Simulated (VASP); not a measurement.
# LiMg2 (Cmcm) in VASP: single point with PBEsol

Aim: the single point of LiMg2 with PBEsol.

Everything below comes from runs of VASP 6.6.1. Logs are shortened: lines on timing, memory, paths and dates and some standing lists are left out, and cuts for length are marked.

## (1) The crystal as given

The structure is orthorhombic, space group Cmcm (No. 63). Conventional cell: a = 9.371 Å, b = 5.372 Å, c = 5.052 Å, α = 90.00°, β = 90.00°, γ = 90.00°. Around Li (site symmetry m2m) lie 10 Mg at 3.08 to 3.15 Å and 2 Li at 3.10 Å. Around Mg (site symmetry m) lie 7 Mg at 3.08 to 3.13 Å and 5 Li at 3.08 to 3.15 Å.

The cell comes from a database or a generator and needn't be the stable form of this composition.

## (2) Single point, PBEsol

Input file INCAR:

```
  ALGO = Normal
  EDIFF = 1E-7
  ENCUT = 520
  GGA = PS
  ISIF = 2
  ISMEAR = -1
  LASPH = T
  LCHARG = F
  LREAL = F
  LWAVE = F
  NBANDS = 16
  NELM = 100
  PREC = Accurate
  SIGMA = 0.1
```

Input file KPOINTS:

```
k-points
0
Gamma
  5 5 4
```

Input file POSCAR:

```
LiMg2
1.0
    4.6854228700     -2.6858800100      0.0000000000
    4.6854228700      2.6858800100      0.0000000000
    0.0000000000      0.0000000000      5.0523322900
Li Mg
2 4
Direct
    0.6671583900      0.3328416100      0.7500000000
    0.3328416100      0.6671583900      0.2500000000
    0.3343294300      0.9943301400      0.7500000000
    0.0056698600      0.6656705700      0.7500000000
    0.9943301400      0.3343294300      0.2500000000
    0.6656705700      0.0056698600      0.2500000000
```

Potentials or basis: VASP PAW PBE potentials, release 64 (Li_sv, Mg).

Launch:

```sh
cat potpaw_PBE.64/Li_sv/POTCAR potpaw_PBE.64/Mg/POTCAR > POTCAR
mpirun -np 1 vasp_std > vasp.out
```

OUTCAR:

```text
EDIFF = 1E-7
   ENCUT = 520
   GGA = PS
   ISIF = 2
   ISMEAR = -1
   LASPH = T
   LREAL = F
   NELM = 100
   PREC = Accurate

 ion  position               nearest neighbor table
   1  0.667  0.333  0.750-   3 3.08   4 3.08   6 3.09   5 3.09   6 3.09   5 3.09   4 3.11   3 3.11

   2  0.333  0.667  0.250-   5 3.08   6 3.08   4 3.09   3 3.09   4 3.09   3 3.09   5 3.11   6 3.11

   3  0.334  0.994  0.750-   4 3.08   1 3.08   2 3.09   2 3.09   1 3.11   6 3.11   6 3.11   5 3.12
                             5 3.12   4 3.13   4 3.13
   4  0.006  0.666  0.750-   3 3.08   1 3.08   2 3.09   2 3.09   1 3.11   5 3.11   5 3.11   6 3.12
                             6 3.12   3 3.13   3 3.13
   5  0.994  0.334  0.250-   6 3.08   2 3.08   1 3.09   1 3.09   2 3.11   4 3.11   4 3.11   3 3.12
                             3 3.12   6 3.13   6 3.13
   6  0.666  0.006  0.250-   5 3.08   2 3.08   1 3.09   1 3.09   2 3.11   3 3.11   3 3.11   4 3.12
                             4 3.12   5 3.13   5 3.13

  LATTYP: Found a base centered orthorhombic cell.
 ALAT       =     5.3717600200
 B/A-ratio  =     1.7444647015
 C/A-ratio  =     0.9405357408

  Lattice vectors:

 A1 = (  -4.6854228700,  -2.6858800100,   0.0000000000)
 A2 = (   4.6854228700,  -2.6858800100,   0.0000000000)
 A3 = (   0.0000000000,   0.0000000000,   5.0523322900)

Analysis of symmetry for initial positions (statically):
=====================================================================
 Subroutine PRICEL returns:
 Original cell was already a primitive cell.

 Routine SETGRP: Setting up the symmetry group for a
 base centered orthorhombic supercell.

 Subroutine GETGRP returns: Found  8 space group operations
 (whereof  4 operations were pure point group operations)
 out of a pool of  8 trial point group operations.

The static configuration has the point symmetry C_2h.
 The point group associated with its full space group is D_2h.

Analysis of symmetry for dynamics (positions and initial velocities):
=====================================================================
 Subroutine PRICEL returns:
 Original cell was already a primitive cell.

 Routine SETGRP: Setting up the symmetry group for a
 base centered orthorhombic supercell.

 Subroutine GETGRP returns: Found  8 space group operations
 (whereof  4 operations were pure point group operations)
 out of a pool of  8 trial point group operations.

The dynamic configuration has the point symmetry C_2h.
 The point group associated with its full space group is D_2h.

 Subroutine INISYM returns: Found  8 space group operations
 (whereof  4 operations are pure point group operations),
 and found     1 'primitive' translations

----------------------------------------------------------------------------------------

                                     Primitive cell

  volume of cell :     127.1620

  direct lattice vectors                    reciprocal lattice vectors
     4.685422870 -2.685880010  0.000000000     0.106713954 -0.186158726  0.000000000
     4.685422870  2.685880010  0.000000000     0.106713954  0.186158726  0.000000000
     0.000000000  0.000000000  5.052332290     0.000000000  0.000000000  0.197928391

  length of vectors
     5.400660969  5.400660969  5.052332290     0.214576185  0.214576185  0.197928391

  position of ions in fractional coordinates (direct lattice)
     0.667158390  0.332841610  0.750000000
     0.332841610  0.667158390  0.250000000
     0.334329430  0.994330140  0.750000000
     0.005669860  0.665670570  0.750000000
     0.994330140  0.334329430  0.250000000
     0.665670570  0.005669860  0.250000000

  ion indices of the primitive-cell ions
   primitive index   ion index
                 1           1
                 2           2
                 3           3
                 4           4
                 5           5
                 6           6

----------------------------------------------------------------------------------------

 KPOINTS: k-points

Automatic generation of k-mesh.
 Grid dimensions read from file:
 generate k-points for:    5    5    4

 Generating k-lattice:

  Cartesian coordinates                     Fractional coordinates (reciprocal lattice)
     0.021342791 -0.037231745  0.000000000     0.200000000  0.000000000  0.000000000
     0.021342791  0.037231745  0.000000000     0.000000000  0.200000000  0.000000000
     0.000000000  0.000000000  0.049482098     0.000000000  0.000000000  0.250000000

  Length of vectors
     0.042915237  0.042915237  0.049482098

  Shift w.r.t. Gamma in fractional coordinates (k-lattice)
     0.000000000  0.000000000  0.000000000

 Subroutine IBZKPT returns following result:
 ===========================================

 Found     27 irreducible k-points:

 Following reciprocal coordinates:
            Coordinates               Weight
  0.000000  0.000000  0.000000      1.000000
  0.200000  0.000000  0.000000      4.000000
  0.400000  0.000000  0.000000      4.000000
  0.200000  0.200000  0.000000      2.000000
  0.400000  0.200000  0.000000      4.000000
 -0.400000  0.200000  0.000000      4.000000
[... 16 lines left out ...]
  0.400000  0.200000  0.500000      4.000000
 -0.400000  0.200000  0.500000      4.000000
 [... further k-points ...]
   k-points           NKPTS =     27   k-points in BZ     NKDIM =     27   number of bands    NBANDS=     16
   number of dos      NEDOS =    301   number of ions     NIONS =      6
   total plane-waves  NPLWV =  64000
   dimension x,y,z NGX =    40 NGY =   40 NGZ =   40
   dimension x,y,z NGXF=    80 NGYF=   80 NGZF=   80
   ions per type =               2   4
   NGX,Y,Z   is equivalent  to a cutoff of  12.31, 12.31, 13.16 a.u.
   NGXF,Y,Z  is equivalent  to a cutoff of  24.63, 24.63, 26.32 a.u.
 SYSTEM =  unknown system
   PREC   = accura    normal or accurate (medium, high low for compatibility)
   ISTART =      0    job   : 0-new  1-cont  2-samecut
   ICHARG =      2    charge: 1-file 2-atom 10-const
   ISPIN  =      1    spin polarized calculation?
   LNONCOLLINEAR =      F non collinear calculations
   LSORBIT =      F    spin-orbit coupling
   LASPH  =      T    aspherical Exc in radial PAW
   ENCUT  =  520.0 eV  38.22 Ry    6.18 a.u.  10.04 10.04  9.39*2*pi/ulx,y,z
   NELM   =    100;   NELMIN=  2; NELMDL= -5     # of ELM steps
   EDIFF  = 0.1E-06   stopping-criterion for ELM
   LREAL  =      F    real-space projection
   EDIFFG = 0.1E-05   stopping-criterion for IOM
   NSW    =      0    number of steps for IOM
   IBRION =     -1    ionic relax: 0-MD 1-quasi-New 2-CG
   NFREE  =      0    steps in history (QN), initial steepest desc. (CG)
   ISIF   =      2    stress and relaxation
   ISYM   =      2    0-nonsym 1-usesym 2-fastsym
   POTIM  = 0.5000    time-step for ionic-motion
   TEBEG  =    0.0;   TEEND  =   0.0 temperature during run
   PSTRESS=    0.0 pullay stress
   NELECT =      14.0000    total number of electrons
   NUPDOWN=      -1.0000    fix difference up-down
   EMIN   =  10.00;   EMAX   =-10.00  energy-range for DOS
   EFERMI =   0.00;   METHOD = LEGACY
   ISMEAR =    -1;   SIGMA  =   0.10  broadening in eV -4-tet -1-fermi 0-gaus
   EFERMI_NEDOS =   21; number of points for ismear=-14 and -15
   IALGO  =     38    algorithm
   IMIX   =      4    mixing-type and parameters
     AMIX     =   0.40;   BMIX     =  1.00
     AMIX_MAG =   1.60;   BMIX_MAG =  1.00
  volume/ion in A,a.u.               =      21.19       143.02
  Fermi-wavevector in a.u.,A,eV,Ry     =   0.784630  1.482736  8.376355  0.615645
  Thomas-Fermi vector in A             =   1.888802
   LORBIT       =      0    0 simple, 1 ext, 2 COOP (PROOUT), +10 PAW based schemes
   GGA     = PS    functional components
   LHFCALC =     F    Hartree Fock is set to
   AEXX    =    0.0000 exact exchange contribution
   IVDW    =     0    specifies the selected vdW correction
   LEPSILON=     F    determine dielectric tensor
   LRPA    =     F    only Hartree local field effects (RPA)
 non-spin polarized calculation
  energy-cutoff  :      520.00
  volume of cell :      127.16
 maximum number of plane-waves:      3458
   NGX = 21   NGY = 21   NGZ = 19

 number of electron      14.0000007 magnetization

 Free energy of the ion-electron system (eV)
  ---------------------------------------------------
  ext. energy  EPLUGINS =         0.00000000
  ---------------------------------------------------
  free energy    TOTEN  =       -11.07729797 eV

  energy without entropy =      -10.99160083  energy(sigma->0) =      -11.03444940

 E-fermi :   2.0419     XC(G=0):  -8.2129

 val. band max:        2.0372491867   @ k =   0.4000   0.2000   0.2500
 cond. band min:       2.0673168473   @ k =   0.0000   0.0000   0.0000
 fundamental gap:      0.0300676605
 Fermi energy:         2.0418726288

 k-point     1 :       0.0000    0.0000    0.0000
  band No.  band energies     occupation
      1     -43.5966      2.00000
      2     -43.5909      2.00000
      3      -4.0895      2.00000
      4       0.9273      1.99997
      5       1.8110      1.81919
      6       1.9172      1.55344
[... 8 lines left out ...]
     15       7.2018      0.00000
     16       7.2185      0.00000

 k-point     2 :       0.2000    0.0000    0.0000
  band No.  band energies     occupation
      1     -43.5966      2.00000
      2     -43.5909      2.00000
      3      -3.8388      2.00000
      4      -0.0636      2.00000
      5       1.1237      1.99979
      6       1.1841      1.99962
[... 8 lines left out ...]
     15       6.5698      0.00000
     16       6.8872      0.00000
[... 387 lines left out ...]
      5       0.3443      2.00000
      6       0.3443      2.00000
[... 8 lines left out ...]
     15       8.3318      0.00000
     16       8.3318      0.00000

 k-point    24 :      -0.4000    0.2000    0.5000
  band No.  band energies     occupation
      1     -43.5937      2.00000
      2     -43.5937      2.00000
      3      -1.2555      2.00000
      4      -1.2555      2.00000
      5      -0.7368      2.00000
      6      -0.7368      2.00000
[... 8 lines left out ...]
     15       9.4572      0.00000
     16       9.4572      0.00000

 [... further k-points ...]

------------------------ aborting loop because EDIFF is reached ----------------------------------------

  FORCE on cell =-STRESS in cart. coord.  units (eV):
  Direction    XX          YY          ZZ          XY          YZ          ZX
  --------------------------------------------------------------------------------------
  -------------------------------------------------------------------------------------
  Total        0.2840738      0.3226905     -0.4495123      0.0000000     -0.0000000      0.0000000
  in kB        3.5791878      4.0657391     -5.6636299      0.0000000     -0.0000000      0.0000000
  external PRESSURE =       0.6604323 kB  Pullay stress =       0.0000000 kB

 VOLUME and BASIS-vectors are now :
 -----------------------------------------------------------------------------
  energy-cutoff  :      520.00
  volume of cell :      127.16
      direct lattice vectors                 reciprocal lattice vectors
     4.685422870 -2.685880010  0.000000000     0.106713954 -0.186158726  0.000000000
     4.685422870  2.685880010  0.000000000     0.106713954  0.186158726  0.000000000
     0.000000000  0.000000000  5.052332290     0.000000000  0.000000000  0.197928391

 POSITION                                       TOTAL-FORCE (eV/Angst)
 -----------------------------------------------------------------------------------
      4.68542     -0.89793      3.78925         0.000000     -0.019931     -0.000000
      4.68542      0.89793      1.26308         0.000000      0.019931      0.000000
      6.22533      1.77268      3.78925        -0.009496     -0.026779      0.000000
      3.14551      1.77268      3.78925         0.009496     -0.026779      0.000000
      6.22533     -1.77268      1.26308        -0.009496      0.026779      0.000000
      3.14551     -1.77268      1.26308         0.009496      0.026779      0.000000
 -----------------------------------------------------------------------------------
    total drift:                                0.000000     -0.000000      0.000000

  FREE ENERGIE OF THE ION-ELECTRON SYSTEM (eV)
  ---------------------------------------------------
  free  energy   TOTEN  =       -11.0772979667 eV

  energy  without entropy=      -10.9916008284  energy(sigma->0) =      -11.03444940
```

It took 27 s on 1 thread of AMD EPYC 9R45 (Zen 5), shared host; peak memory 0.22 GiB.

Results:

| Property | Result |
| --- | --- |
| Free energy | -11.0773 eV |
| Largest force | 0.028 eV/Å |
| Band gap on the k mesh | none (metal or under the smearing width) |

Forces in eV/Å, atoms in the order of the input:
```
Li   0.000 -0.020  0.000
Li   0.000  0.020  0.000
Mg  -0.009 -0.027  0.000
Mg   0.009 -0.027  0.000
Mg  -0.009  0.027  0.000
Mg   0.009  0.027  0.000
```

Caveat: the cutoff is under 1.25 times the usual one of these potentials, so pressure, stress and relaxed cells hold a basis-set (Pulay) error; the PAW data sets were made with another functional, which shifts forces and pressure a little.
